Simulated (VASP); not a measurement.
# TaTe4Ir (Pmn2_1) in VASP: a series of runs, part 2 of 2

VASP 6.6.1. Earlier steps stand in the parts before.

**3. Relaxation of cell and atoms, PBE+D3(BJ)**

This run uses another cell than the first one, of 25.24 Å³/atom, 0.895 times its volume.

The input, INCAR:

```
SYSTEM = TaTe4Ir
ALGO = Normal
EDIFF = 1E-7
EDIFFG = -0.005
ENCUT = 600
GGA = PE
IBRION = 2
ISIF = 3
ISMEAR = 0
IVDW = 12
KPAR = 4
LASPH = .True.
LCHARG = .False.
LREAL = .False.
LWAVE = .False.
NELM = 80
NSW = 90
PREC = Accurate
SIGMA = 0.03
```

The input, KPOINTS:

```
k-points
0
Gamma
  8 2 2
  0 0 0
```

The input, POSCAR:

```
TaTe4Ir                                 
1.0
    3.7844565247      0.0000000000      0.0000000000
    0.0000000000     12.4388837853      0.0000000000
    0.0000000000      0.0000000000     12.8671623724
  Ta              Te              Ir            
     4    16     4
Direct
     0.0000000000000000    0.0552250486731819    0.0053508202502407
     0.5000000000000000    0.9447749513268181    0.5053508202502408
     0.0000000000000000    0.2705404509205712    0.4908343901102891
     0.5000000000000000    0.7294595490794290    0.9908343901102890
     0.5000000000000000    0.1069678039301397    0.1544805454104305
     0.0000000000000000    0.8930321960698605    0.6544805454104303
     0.5000000000000000    0.1504299263668326    0.6106567066321348
     0.0000000000000000    0.8495700736331673    0.1106567066321349
     0.5000000000000000    0.3221640830655315    0.3415949859153269
     0.0000000000000000    0.6778359169344685    0.8415949859153266
     0.5000000000000000    0.4354964494859170    0.8924266845012381
     0.0000000000000000    0.5645035505140827    0.3924266845012381
     0.0000000000000000    0.0651024736298998    0.3883721932051249
     0.5000000000000000    0.9348975263701000    0.8883721932051249
     0.0000000000000000    0.1929031835416177    0.8468753535361110
     0.5000000000000000    0.8070968164583825    0.3468753535361110
     0.0000000000000000    0.3450481272372073    0.0974138301388945
     0.5000000000000000    0.6549518727627928    0.5974138301388948
     0.0000000000000000    0.4144802243700383    0.6442285453294498
     0.5000000000000000    0.5855197756299615    0.1442285453294495
     0.0000000000000000    0.5365093223369105    0.0001449320215376
     0.5000000000000000    0.4634906776630897    0.5001449320215376
     0.0000000000000000    0.7560898976844762    0.4906810229492221
     0.5000000000000000    0.2439101023155237    0.9906810229492221
```

Potentials or basis: VASP PAW PBE potentials, release 64 (Ta_pv, Te, Ir).

The run is started by

```sh
> cat potpaw_PBE.64/Ta_pv/POTCAR potpaw_PBE.64/Te/POTCAR potpaw_PBE.64/Ir/POTCAR > POTCAR
> mpirun -np 4 vasp_std > vasp.out
```

OUTCAR:

```text
SYSTEM = TaTe4Ir
   EDIFF = 1E-7
   EDIFFG = -0.005
   ENCUT = 600
   GGA = PE
   IBRION = 2
   ISIF = 3
   ISMEAR = 0
   IVDW = 12
   LASPH = .True.
   LREAL = .False.
   NELM = 80
   NSW = 90
   PREC = Accurate
 IVDW          = 12

 ion  position               nearest neighbor table
   1  0.000  0.055  0.005-  15 2.66   5 2.77   5 2.77  14 2.84  14 2.84   8 2.89  24 3.02  24 3.02

   2  0.500  0.945  0.505-  16 2.66   6 2.77   6 2.77  13 2.84  13 2.84   7 2.89  23 3.02  23 3.02

   3  0.000  0.271  0.491-  19 2.66   9 2.77   9 2.77   7 2.86   7 2.86  13 2.88  22 3.06  22 3.06
[... 13 lines left out ...]
  11  0.500  0.435  0.892-  21 2.66  21 2.66  24 2.70  17 3.44  17 3.44  15 3.61  15 3.61  10 3.62
                            10 3.62
  12  0.000  0.565  0.392-  22 2.66  22 2.66  23 2.70  18 3.44  18 3.44  16 3.61  16 3.61   9 3.62
                             9 3.62
  13  0.000  0.065  0.388-   2 2.84   2 2.84   3 2.88   7 3.59   7 3.59   5 3.59   5 3.59
  14  0.500  0.935  0.888-   1 2.84   1 2.84   4 2.88   8 3.59   8 3.59   6 3.59   6 3.59
  15  0.000  0.193  0.847-   1 2.66  24 2.72  24 2.72  11 3.61  11 3.61   7 3.62   7 3.62
  16  0.500  0.807  0.347-   2 2.66  23 2.72  23 2.72  12 3.61  12 3.61   8 3.62   8 3.62
  17  0.000  0.345  0.097-  24 2.66  24 2.66  21 2.69  11 3.44  11 3.44   5 3.59   5 3.59  20 3.59
                            20 3.59   9 3.68   9 3.68
  18  0.500  0.655  0.597-  23 2.66  23 2.66  22 2.69  12 3.44  12 3.44   6 3.59   6 3.59  19 3.59
                            19 3.59  10 3.68  10 3.68
  19  0.000  0.414  0.644-   3 2.66  22 2.72  22 2.72  18 3.59  18 3.59
  20  0.500  0.586  0.144-   4 2.66  21 2.72  21 2.72  17 3.59  17 3.59
  21  0.000  0.537  0.000-  11 2.66  11 2.66  17 2.69  10 2.69  20 2.72  20 2.72   4 3.06   4 3.06

  22  0.500  0.463  0.500-  12 2.66  12 2.66  18 2.69   9 2.69  19 2.72  19 2.72   3 3.06   3 3.06

  23  0.000  0.756  0.491-  18 2.66  18 2.66  12 2.70   6 2.71  16 2.72  16 2.72   2 3.02   2 3.02

  24  0.500  0.244  0.991-  17 2.66  17 2.66  11 2.70   5 2.71  15 2.72  15 2.72   1 3.02   1 3.02

  LATTYP: Found a simple orthorhombic cell.
 ALAT       =     3.7844565247
 B/A-ratio  =     3.2868349006
 C/A-ratio  =     3.4000026922

  Lattice vectors:

 A1 = (   3.7844565247,   0.0000000000,   0.0000000000)
 A2 = (   0.0000000000,  12.4388837853,   0.0000000000)
 A3 = (   0.0000000000,   0.0000000000,  12.8671623724)

Analysis of symmetry for initial positions (statically):
=====================================================================
 Subroutine PRICEL returns:
 Original cell was already a primitive cell.

 Routine SETGRP: Setting up the symmetry group for a
 simple orthorhombic supercell.

 Subroutine GETGRP returns: Found  4 space group operations
 (whereof  2 operations were pure point group operations)
 out of a pool of  8 trial point group operations.

The static configuration has the point symmetry C_1h.
 The point group associated with its full space group is C_2v.

Analysis of symmetry for dynamics (positions and initial velocities):
=====================================================================
 Subroutine PRICEL returns:
 Original cell was already a primitive cell.

 Routine SETGRP: Setting up the symmetry group for a
 simple orthorhombic supercell.

 Subroutine GETGRP returns: Found  4 space group operations
 (whereof  2 operations were pure point group operations)
 out of a pool of  8 trial point group operations.

The dynamic configuration has the point symmetry C_1h.
 The point group associated with its full space group is C_2v.

 Subroutine INISYM returns: Found  4 space group operations
 (whereof  2 operations are pure point group operations),
 and found     1 'primitive' translations

[... 96 lines left out ...]
  0.125000  0.000000  0.000000      2.000000
  0.250000  0.000000  0.000000      2.000000
  0.375000  0.000000  0.000000      2.000000
  0.500000  0.000000  0.000000      1.000000
  0.000000  0.500000  0.000000      1.000000
[... 12 lines left out ...]
  0.375000  0.500000  0.500000      2.000000
  0.500000  0.500000  0.500000      1.000000
   k-points           NKPTS =     20   k-points in BZ     NKDIM =     20   number of bands    NBANDS=    105
   number of dos      NEDOS =    301   number of ions     NIONS =     24
   total plane-waves  NPLWV = 324000
   dimension x,y,z NGX =    30 NGY =  100 NGZ =  108
   dimension x,y,z NGXF=    60 NGYF=  200 NGZF=  216
   ions per type =               4  16   4
   NGX,Y,Z   is equivalent  to a cutoff of  13.18, 13.37, 13.95 a.u.
   NGXF,Y,Z  is equivalent  to a cutoff of  26.36, 26.73, 27.91 a.u.
 SYSTEM =  TaTe4Ir
   PREC   = accura    normal or accurate (medium, high low for compatibility)
   ISTART =      0    job   : 0-new  1-cont  2-samecut
   ICHARG =      2    charge: 1-file 2-atom 10-const
   ISPIN  =      1    spin polarized calculation?
   LNONCOLLINEAR =      F non collinear calculations
   LSORBIT =      F    spin-orbit coupling
   LASPH  =      T    aspherical Exc in radial PAW
   ENCUT  =  600.0 eV  44.10 Ry    6.64 a.u.   7.56 24.84 25.70*2*pi/ulx,y,z
   NELM   =     80;   NELMIN=  2; NELMDL= -5     # of ELM steps
   EDIFF  = 0.1E-06   stopping-criterion for ELM
   LREAL  =      F    real-space projection
   EDIFFG = -.5E-02   stopping-criterion for IOM
   NSW    =     90    number of steps for IOM
   IBRION =      2    ionic relax: 0-MD 1-quasi-New 2-CG
   NFREE  =      1    steps in history (QN), initial steepest desc. (CG)
   ISIF   =      3    stress and relaxation
   ISYM   =      2    0-nonsym 1-usesym 2-fastsym
   POTIM  = 0.5000    time-step for ionic-motion
   TEBEG  =    0.0;   TEEND  =   0.0 temperature during run
   PSTRESS=    0.0 pullay stress
   NELECT =     176.0000    total number of electrons
   NUPDOWN=      -1.0000    fix difference up-down
   EMIN   =  10.00;   EMAX   =-10.00  energy-range for DOS
   EFERMI =   0.00;   METHOD = LEGACY
   ISMEAR =     0;   SIGMA  =   0.03  broadening in eV -4-tet -1-fermi 0-gaus
   EFERMI_NEDOS =   21; number of points for ismear=-14 and -15
   IALGO  =     38    algorithm
   IMIX   =      4    mixing-type and parameters
     AMIX     =   0.40;   BMIX     =  1.00
     AMIX_MAG =   1.60;   BMIX_MAG =  1.00
  volume/ion in A,a.u.               =      25.24       170.32
  Fermi-wavevector in a.u.,A,eV,Ry     =   1.084318  2.049063 15.996975  1.175745
  Thomas-Fermi vector in A             =   2.220405
   LORBIT       =      0    0 simple, 1 ext, 2 COOP (PROOUT), +10 PAW based schemes
   GGA     = PE    functional components
   LHFCALC =     F    Hartree Fock is set to
   AEXX    =    0.0000 exact exchange contribution
   IVDW    =    12    specifies the selected vdW correction
   LEPSILON=     F    determine dielectric tensor
   LRPA    =     F    only Hartree local field effects (RPA)
 conjugate gradient relaxation of ions
 non-spin polarized calculation
 Gauss-broadening in eV      SIGMA  =   0.03
  energy-cutoff  :      600.00
  volume of cell :      605.71
 maximum number of plane-waves:     20304
   NGX = 15   NGY = 49   NGZ = 51

--------------------------------------- Ionic step        1  -------------------------------------------

 number of electron     176.0000002 magnetization

 Free energy of the ion-electron system (eV)
  ---------------------------------------------------
  ext. energy  EPLUGINS =         0.00000000
  ---------------------------------------------------
  free energy    TOTEN  =      -141.00050754 eV

  energy without entropy =     -140.99831654  energy(sigma->0) =     -140.99941204

------------------------ aborting loop because EDIFF is reached ----------------------------------------

 Edisp (eV)  -12.73449

 E8    (eV) :    -5.9697
[... 171 lines left out ...]
  FREE ENERGIE OF THE ION-ELECTRON SYSTEM (eV)
  ---------------------------------------------------
  free  energy   TOTEN  =      -153.7350459510 eV

  energy  without entropy=     -153.7328464907  energy(sigma->0) =     -153.73394622

[... ionic steps 4 to 12 ...]

--------------------------------------- Ionic step       13  -------------------------------------------

 number of electron     176.0000001 magnetization

------------------------ aborting loop because EDIFF is reached ----------------------------------------
[... 119 lines left out ...]
--------------------------------------- Ionic step       15  -------------------------------------------

 number of electron     176.0000001 magnetization

 Free energy of the ion-electron system (eV)
  ---------------------------------------------------
  ext. energy  EPLUGINS =         0.00000000
  ---------------------------------------------------
  free energy    TOTEN  =      -140.99112549 eV

  energy without entropy =     -140.98881130  energy(sigma->0) =     -140.98996840

 E-fermi :   7.7216     XC(G=0): -10.4189

 val. band max:        7.7190314660   @ k =   0.0000   0.5000   0.0000
 cond. band min:       7.7282933953   @ k =   0.0000   0.5000   0.5000
 fundamental gap:      0.0092619293
 Fermi energy:         7.7215932615

 k-point     1 :       0.0000    0.0000    0.0000
  band No.  band energies     occupation
      1     -27.5780      2.00000
      2     -27.5780      2.00000
      3     -27.5528      2.00000
      4     -27.5528      2.00000
      5     -27.5368      2.00000
      6     -27.5368      2.00000
[... 2049 lines left out ...]
     99       9.2212      0.00000
    100       9.2212      0.00000
 [bands above 100 left out]

------------------------ aborting loop because EDIFF is reached ----------------------------------------

 Edisp (eV)  -12.74403

 E8    (eV) :    -5.9742
[... 47 lines left out ...]
  FREE ENERGIE OF THE ION-ELECTRON SYSTEM (eV)
  ---------------------------------------------------
  free  energy   TOTEN  =      -153.7351536137 eV

  energy  without entropy=     -153.7328394267  energy(sigma->0) =     -153.73399652

 reached required accuracy - stopping structural energy minimisation
```

Run time: 38 min. Hardware: 4 MPI ranks of AMD EPYC 9R45 (Zen 5), shared host; peak memory 1.5 GiB.

Results:

* Free energy: -153.7352 eV
* Relaxed volume: 25.22 Å³/atom
* Relaxed cell: a = 3.785 Å, b = 12.437 Å, c = 12.859 Å, α = 90.00°, β = 90.00°, γ = 90.00°
* Space group after relaxing (to 0.05 Å): Pmn2_1 (No. 31)
* Energy gained by relaxing: 0.0 meV/atom
* Ionic steps: 15
* Pressure after relaxing: 0.0 GPa
* Largest force after relaxing: 0.005 eV/Å
* Band gap on the k mesh: none (metal or under the smearing width)
* Dispersion energy per atom: -0.531 eV

Forces in eV/Å, atoms in the order of the input:
```
Ta   0.000  0.000  0.000
Ta   0.000  0.000  0.000
Ta   0.000  0.002 -0.002
Ta   0.000 -0.002 -0.002
Te   0.000  0.000  0.004
Te   0.000  0.000  0.004
Te   0.000  0.003 -0.004
Te   0.000 -0.003 -0.004
Te   0.000  0.004 -0.001
Te   0.000 -0.004 -0.001
Te   0.000 -0.002 -0.003
Te   0.000  0.002 -0.003
Te   0.000  0.001  0.002
Te   0.000 -0.001  0.002
Te   0.000 -0.003 -0.001
Te   0.000  0.003 -0.001
Te   0.000 -0.001  0.005
Te   0.000  0.001  0.005
Te   0.000 -0.001  0.002
Te   0.000  0.001  0.002
Ir   0.000 -0.001  0.002
Ir   0.000  0.001  0.002
Ir   0.000  0.002 -0.002
Ir   0.000 -0.002 -0.002
```

Step by step:
```tsv
step	energy change (eV)	largest force (eV/Å)	pressure (GPa)	volume (Å³)
1	0.0000	0.0100	0.00	605.71
2	0.0000	0.0062	0.00	605.68
3	0.0000	0.0076	-0.01	605.65
4	-0.0001	0.0058	0.01	605.53
5	-0.0001	0.0065	0.01	605.50
6	-0.0001	0.0055	0.00	605.56
7	-0.0001	0.0060	-0.01	605.58
8	-0.0001	0.0056	-0.01	605.55
9	-0.0001	0.0067	0.01	605.44
10	-0.0001	0.0059	0.00	605.44
11	-0.0001	0.0073	-0.01	605.45
12	-0.0001	0.0058	0.01	605.34
13	-0.0002	0.0053	0.01	605.31
14	-0.0002	0.0055	0.03	605.24
15	-0.0002	0.0048	0.02	605.27
```

Final structure:
```
CELL_PARAMETERS angstrom
3.78476 0.00000 0.00000
0.00000 12.43703 0.00000
0.00000 0.00000 12.85868
ATOMIC_POSITIONS crystal
Ta 0.00000 0.05502 0.00521
Ta 0.50000 0.94498 0.50521
Ta 0.00000 0.27077 0.49108
Ta 0.50000 0.72923 0.99108
Te 0.50000 0.10661 0.15443
Te 0.00000 0.89340 0.65443
Te 0.50000 0.15064 0.61092
Te 0.00000 0.84936 0.11092
Te 0.50000 0.32215 0.34172
Te 0.00000 0.67785 0.84172
Te 0.50000 0.43531 0.89227
Te 0.00000 0.56469 0.39227
Te 0.00000 0.06537 0.38835
Te 0.50000 0.93463 0.88835
Te 0.00000 0.19271 0.84663
Te 0.50000 0.80729 0.34663
Te 0.00000 0.34468 0.09740
Te 0.50000 0.65532 0.59740
Te 0.00000 0.41489 0.64438
Te 0.50000 0.58511 0.14438
Ir 0.00000 0.53623 0.00016
Ir 0.50000 0.46377 0.50016
Ir 0.00000 0.75637 0.49053
Ir 0.50000 0.24363 0.99053
```

Caveat: pairwise dispersion overbinds metals, which lowers pressure and volume. The run has no spin-orbit coupling, so splittings on Ir, Ta, Te are missing.
